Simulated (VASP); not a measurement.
# SrWO4 (I4_1/a) in VASP: single point with PBEsol

Aim: the single point of SrWO4 with PBEsol.

All numbers are computed with VASP 6.6.1; they aren't measurements. Logs are shortened: lines on timing, memory, paths and dates and some standing lists are left out, and cuts for length are marked.

## (1) The cell of the first run

Symmetry: I4_1/a, No. 88, tetragonal system. The conventional cell has a = 5.405 Å, b = 5.405 Å, c = 11.837 Å, α = 90.00°, β = 90.00°, γ = 90.00°. Within 3.4 Å of Sr (site symmetry -4) lie 8 O at 2.55 to 2.59 Å. Within 2.4 Å of W (site symmetry -4) lie 4 O at 1.79 Å. Within 2.4 Å of O (site symmetry 1) lie 1 W at 1.79 Å.

## (2) Single point, PBEsol

Input file INCAR:

```
SYSTEM = SrWO4
ALGO = Normal ; EDIFF = 1E-7
ENCUT = 520 ; GGA = PS
ISIF = 2 ; ISMEAR = 0
LASPH = .TRUE. ; LCHARG = .TRUE.
LELF = .TRUE. ; LREAL = .FALSE.
LVHAR = .TRUE. ; LWAVE = .FALSE.
NBANDS = 60 ; NELM = 100
PREC = Accurate ; SIGMA = 0.01
```

Input file KPOINTS:

```
k-points
0
G
  5 5 5
  0 0 0
```

Input file POSCAR:

```
SrWO4
1.0
   -2.7025432612      2.7025432612      5.9182729660
    2.7025432612     -2.7025432612      5.9182729660
    2.7025432612      2.7025432612     -5.9182729660
Sr W O
2 2 8
Direct
    0.7500000000      0.2500000000      0.5000000000
    0.0000000000      0.0000000000      0.0000000000
    0.2500000000      0.7500000000      0.5000000000
    0.5000000000      0.5000000000      0.0000000000
    0.4399644047      0.8191282807      0.0921071609
    0.5691282807      0.9770211198      0.8791638760
    0.0978572438      0.6899644047      0.1208361240
    0.7270211198      0.3478572438      0.9078928391
    0.0229788802      0.9021427562      0.5921071609
    0.6521427562      0.5600355953      0.3791638760
    0.1808717193      0.2729788802      0.6208361240
    0.3100355953      0.4308717193      0.4078928391
```

Potentials or basis: VASP PAW PBE potentials, release 64 (Sr_sv, W_sv, O).

Run with:

```console
$ cat potpaw_PBE.64/Sr_sv/POTCAR potpaw_PBE.64/W_sv/POTCAR potpaw_PBE.64/O/POTCAR > POTCAR
$ mpirun -np 1 vasp_std > vasp.out
```

OUTCAR:

```text
SYSTEM = SrWO4
   EDIFF = 1E-7
   ENCUT = 520
   GGA = PS
   ISIF = 2
   ISMEAR = 0
   LASPH = .TRUE.
   LREAL = .FALSE.
   NELM = 100
   PREC = Accurate

 ion  position               nearest neighbor table
   1  0.750  0.250  0.500-   5 2.55   8 2.55  10 2.55  11 2.55   7 2.59   6 2.59  12 2.59   9 2.59
                             3 3.82   3 3.82   3 3.82   3 3.82   2 4.01   4 4.01   2 4.01   4 4.01
   2  0.000  0.000  0.000-   6 2.55   7 2.55   9 2.55  12 2.55  11 2.59  10 2.59   8 2.59   5 2.59
                             4 3.82   4 3.82   4 3.82   4 3.82   1 4.01   3 4.01   1 4.01   3 4.01
   3  0.250  0.750  0.500-   9 1.79   7 1.79   6 1.79  12 1.79   1 3.82   1 3.82   1 3.82   1 3.82
                             2 4.01   2 4.01   2 4.01   2 4.01
   4  0.500  0.500  0.000-   8 1.79   5 1.79  10 1.79  11 1.79   2 3.82   2 3.82   2 3.82   2 3.82
                             1 4.01   1 4.01   1 4.01   1 4.01
   5  0.440  0.819  0.092-   4 1.79   1 2.55   2 2.59
   6  0.569  0.977  0.879-   3 1.79   2 2.55   1 2.59
   7  0.098  0.690  0.121-   3 1.79   2 2.55   1 2.59
   8  0.727  0.348  0.908-   4 1.79   1 2.55   2 2.59
   9  0.023  0.902  0.592-   3 1.79   2 2.55   1 2.59
  10  0.652  0.560  0.379-   4 1.79   1 2.55   2 2.59
  11  0.181  0.273  0.621-   4 1.79   1 2.55   2 2.59
  12  0.310  0.431  0.408-   3 1.79   2 2.55   1 2.59

  LATTYP: Found a body centered tetragonal cell.
 ALAT       =     5.4050865224
 C/A-ratio  =     2.1898901864

  Lattice vectors:

 A1 = (  -2.7025432612,   2.7025432612,   5.9182729660)
 A2 = (   2.7025432612,  -2.7025432612,   5.9182729660)
 A3 = (   2.7025432612,   2.7025432612,  -5.9182729660)

Analysis of symmetry for initial positions (statically):
=====================================================================
 Subroutine PRICEL returns:
 Original cell was already a primitive cell.

 Routine SETGRP: Setting up the symmetry group for a
 body centered tetragonal supercell.

 Subroutine GETGRP returns: Found  8 space group operations
 (whereof  4 operations were pure point group operations)
 out of a pool of 16 trial point group operations.

The static configuration has the point symmetry S_4 .
 The point group associated with its full space group is C_4h.

Analysis of symmetry for dynamics (positions and initial velocities):
=====================================================================
 Subroutine PRICEL returns:
 Original cell was already a primitive cell.

 Routine SETGRP: Setting up the symmetry group for a
 body centered tetragonal supercell.

 Subroutine GETGRP returns: Found  8 space group operations
 (whereof  4 operations were pure point group operations)
 out of a pool of 16 trial point group operations.

The dynamic configuration has the point symmetry S_4 .
 The point group associated with its full space group is C_4h.

 Subroutine INISYM returns: Found  8 space group operations
 (whereof  4 operations are pure point group operations),
 and found     1 'primitive' translations

----------------------------------------------------------------------------------------

                                     Primitive cell

  volume of cell :     172.9021

  direct lattice vectors                    reciprocal lattice vectors
    -2.702543261  2.702543261  5.918272966     0.000000000  0.185010914  0.084484106
     2.702543261 -2.702543261  5.918272966     0.185010914  0.000000000  0.084484106
     2.702543261  2.702543261 -5.918272966     0.185010914  0.185010914  0.000000000

  length of vectors
     7.045100074  7.045100074  7.045100074     0.203387813  0.203387813  0.261644944

  position of ions in fractional coordinates (direct lattice)
     0.750000000  0.250000000  0.500000000
     0.000000000  0.000000000  0.000000000
     0.250000000  0.750000000  0.500000000
     0.500000000  0.500000000  0.000000000
     0.439964405  0.819128281  0.092107161
     0.569128281  0.977021120  0.879163876
     0.097857244  0.689964405  0.120836124
     0.727021120  0.347857244  0.907892839
     0.022978880  0.902142756  0.592107161
     0.652142756  0.560035595  0.379163876
     0.180871719  0.272978880  0.620836124
     0.310035595  0.430871719  0.407892839

  ion indices of the primitive-cell ions
   primitive index   ion index
                 1           1
                 2           2
                 3           3
                 4           4
                 5           5
                 6           6
                 7           7
                 8           8
                 9           9
                10          10
                11          11
                12          12

----------------------------------------------------------------------------------------

 KPOINTS: k-points

Automatic generation of k-mesh.
 Grid dimensions read from file:
 generate k-points for:    5    5    5

 Generating k-lattice:

  Cartesian coordinates                     Fractional coordinates (reciprocal lattice)
     0.000000000  0.037002183  0.016896821     0.200000000  0.000000000  0.000000000
     0.037002183  0.000000000  0.016896821     0.000000000  0.200000000  0.000000000
     0.037002183  0.037002183  0.000000000     0.000000000  0.000000000  0.200000000

  Length of vectors
     0.040677563  0.040677563  0.052328989

  Shift w.r.t. Gamma in fractional coordinates (k-lattice)
     0.000000000  0.000000000  0.000000000

 Subroutine IBZKPT returns following result:
 ===========================================

 Found     21 irreducible k-points:

 Following reciprocal coordinates:
            Coordinates               Weight
  0.000000  0.000000  0.000000      1.000000
  0.200000 -0.000000  0.000000      8.000000
  0.400000  0.000000  0.000000      8.000000
  0.200000  0.200000  0.000000      8.000000
  0.400000  0.200000  0.000000      8.000000
 -0.400000 -0.200000 -0.400000      8.000000
[... 13 lines left out ...]
 -0.400000  0.400000  0.400000      4.000000
 -0.400000 -0.400000  0.400000      2.000000
   k-points           NKPTS =     21   k-points in BZ     NKDIM =     21   number of bands    NBANDS=     60
   number of dos      NEDOS =    301   number of ions     NIONS =     12
   total plane-waves  NPLWV = 157464
   dimension x,y,z NGX =    54 NGY =   54 NGZ =   54
   dimension x,y,z NGXF=   108 NGYF=  108 NGZF=  108
   ions per type =               2   2   8
   NGX,Y,Z   is equivalent  to a cutoff of  12.74, 12.74, 12.74 a.u.
   NGXF,Y,Z  is equivalent  to a cutoff of  25.49, 25.49, 25.49 a.u.
 SYSTEM =  SrWO4
   PREC   = accura    normal or accurate (medium, high low for compatibility)
   ISTART =      0    job   : 0-new  1-cont  2-samecut
   ICHARG =      2    charge: 1-file 2-atom 10-const
   ISPIN  =      1    spin polarized calculation?
   LNONCOLLINEAR =      F non collinear calculations
   LSORBIT =      F    spin-orbit coupling
   LASPH  =      T    aspherical Exc in radial PAW
   ENCUT  =  520.0 eV  38.22 Ry    6.18 a.u.  13.10 13.10 13.10*2*pi/ulx,y,z
   NELM   =    100;   NELMIN=  2; NELMDL= -5     # of ELM steps
   EDIFF  = 0.1E-06   stopping-criterion for ELM
   LREAL  =      F    real-space projection
   EDIFFG = 0.1E-05   stopping-criterion for IOM
   NSW    =      0    number of steps for IOM
   IBRION =     -1    ionic relax: 0-MD 1-quasi-New 2-CG
   NFREE  =      0    steps in history (QN), initial steepest desc. (CG)
   ISIF   =      2    stress and relaxation
   ISYM   =      2    0-nonsym 1-usesym 2-fastsym
   POTIM  = 0.5000    time-step for ionic-motion
   TEBEG  =    0.0;   TEEND  =   0.0 temperature during run
   PSTRESS=    0.0 pullay stress
   NELECT =      96.0000    total number of electrons
   NUPDOWN=      -1.0000    fix difference up-down
   EMIN   =  10.00;   EMAX   =-10.00  energy-range for DOS
   EFERMI =   0.00;   METHOD = LEGACY
   ISMEAR =     0;   SIGMA  =   0.01  broadening in eV -4-tet -1-fermi 0-gaus
   EFERMI_NEDOS =   21; number of points for ismear=-14 and -15
   IALGO  =     38    algorithm
   IMIX   =      4    mixing-type and parameters
     AMIX     =   0.40;   BMIX     =  1.00
     AMIX_MAG =   1.60;   BMIX_MAG =  1.00
  volume/ion in A,a.u.               =      14.41        97.23
  Fermi-wavevector in a.u.,A,eV,Ry     =   1.345546  2.542713 24.633259  1.810493
  Thomas-Fermi vector in A             =   2.473450
   LORBIT       =      0    0 simple, 1 ext, 2 COOP (PROOUT), +10 PAW based schemes
   GGA     = PS    functional components
   LHFCALC =     F    Hartree Fock is set to
   AEXX    =    0.0000 exact exchange contribution
   IVDW    =     0    specifies the selected vdW correction
   LEPSILON=     F    determine dielectric tensor
   LRPA    =     F    only Hartree local field effects (RPA)
 non-spin polarized calculation
 Gauss-broadening in eV      SIGMA  =   0.01
  energy-cutoff  :      520.00
  volume of cell :      172.90
 maximum number of plane-waves:      4677
 NGX is ok and might be reduce to    54
   NGX = 27   NGY = 27   NGZ = 27

 number of electron      96.0000024 magnetization

 Free energy of the ion-electron system (eV)
  ---------------------------------------------------
  ext. energy  EPLUGINS =         0.00000000
  ---------------------------------------------------
  free energy    TOTEN  =      -104.89619022 eV

  energy without entropy =     -104.89619022  energy(sigma->0) =     -104.89619022

 E-fermi :   1.4235     XC(G=0): -10.3992

 val. band max:        1.3762622590   @ k =   0.0000   0.0000   0.0000
 cond. band min:       5.8075011992   @ k =   0.0000   0.0000   0.0000
 fundamental gap:      4.4312389402
 Fermi energy:         1.4234971936

 k-point     1 :       0.0000    0.0000    0.0000
  band No.  band energies     occupation
      1     -71.9714      2.00000
      2     -71.9710      2.00000
      3     -36.4133      2.00000
      4     -36.4133      2.00000
      5     -36.4096      2.00000
      6     -36.4090      2.00000
[... 1312 lines left out ...]
     59       8.6990      0.00000
     60       9.1753      0.00000

------------------------ aborting loop because EDIFF is reached ----------------------------------------

  FORCE on cell =-STRESS in cart. coord.  units (eV):
  Direction    XX          YY          ZZ          XY          YZ          ZX
  --------------------------------------------------------------------------------------
  -------------------------------------------------------------------------------------
  Total        2.2741513      2.2741513      2.0211866      0.0000002     -0.0000000      0.0000000
  in kB       21.0731592     21.0731592     18.7290908      0.0000019     -0.0000000      0.0000000
  external PRESSURE =      20.2918031 kB  Pullay stress =       0.0000000 kB

 VOLUME and BASIS-vectors are now :
 -----------------------------------------------------------------------------
  energy-cutoff  :      520.00
  volume of cell :      172.90
      direct lattice vectors                 reciprocal lattice vectors
    -2.702543261  2.702543261  5.918272966     0.000000000  0.185010914  0.084484106
     2.702543261 -2.702543261  5.918272966     0.185010914  0.000000000  0.084484106
     2.702543261  2.702543261 -5.918272966     0.185010914  0.185010914  0.000000000

 POSITION                                       TOTAL-FORCE (eV/Angst)
 -----------------------------------------------------------------------------------
      0.00000      2.70254      2.95914        -0.000000      0.000000     -0.000000
      0.00000      0.00000      0.00000        -0.000000      0.000000     -0.000000
      2.70254      0.00000      2.95914        -0.000000      0.000000     -0.000000
      0.00000      0.00000      5.91827        -0.000000      0.000000     -0.000000
      1.27363     -0.77578      6.90654         0.288374     -0.179839      0.229203
      3.47833      1.27363      3.94740         0.179839      0.288374      0.229203
      1.92676     -1.27363      3.94740        -0.179839     -0.288374      0.229203
      1.42891      3.47833      0.98827        -0.288374      0.179839      0.229203
      3.97617     -0.77578      1.97087         0.288374     -0.179839     -0.229203
      0.77578      1.27363      4.93001         0.179839      0.288374     -0.229203
      1.92676      1.42891     -0.98827        -0.179839     -0.288374     -0.229203
      1.42891      0.77578      1.97087        -0.288374      0.179839     -0.229203
 -----------------------------------------------------------------------------------
    total drift:                                0.000000      0.000000      0.000000

  FREE ENERGIE OF THE ION-ELECTRON SYSTEM (eV)
  ---------------------------------------------------
  free  energy   TOTEN  =      -104.8961902195 eV

  energy  without entropy=     -104.8961902195  energy(sigma->0) =     -104.89619022
```

Run time: 9 min. Hardware: 1 thread of AMD EPYC 7R43 (Zen 3), shared host; peak memory 0.45 GiB.

What came out:

```
Free energy            : -104.8962 eV
Pressure               : 2.0 GPa
Largest force          : 0.410 eV/Å
Band gap on the k mesh : 4.43 eV
```

Forces on the atoms (eV/Å):
```
Sr   0.000  0.000  0.000
Sr   0.000  0.000  0.000
W    0.000  0.000  0.000
W    0.000  0.000  0.000
O    0.288 -0.180  0.229
O    0.180  0.288  0.229
O   -0.180 -0.288  0.229
O   -0.288  0.180  0.229
O    0.288 -0.180 -0.229
O    0.180  0.288 -0.229
O   -0.180 -0.288 -0.229
O   -0.288  0.180 -0.229
```

Stress tensor (GPa, compression positive):
```
2.11 0.00 0.00
0.00 2.11 0.00
0.00 0.00 1.87
```

Levels at points of the mesh, in eV from the valence-band top:
```
           k point  band 44  band 45  band 46  band 47  band 48  band 49  band 50  band 51  band 52  band 53
(0.00, 0.00, 0.00)    -0.90    -0.72    -0.33     0.00     0.00     4.43     4.79     5.04     5.10     5.61
```

Caveat: the PAW data sets were made with another functional, which shifts forces and pressure a little; spin-orbit coupling is left out, which moves the levels of the heavy elements. A k mesh can miss the band edges.
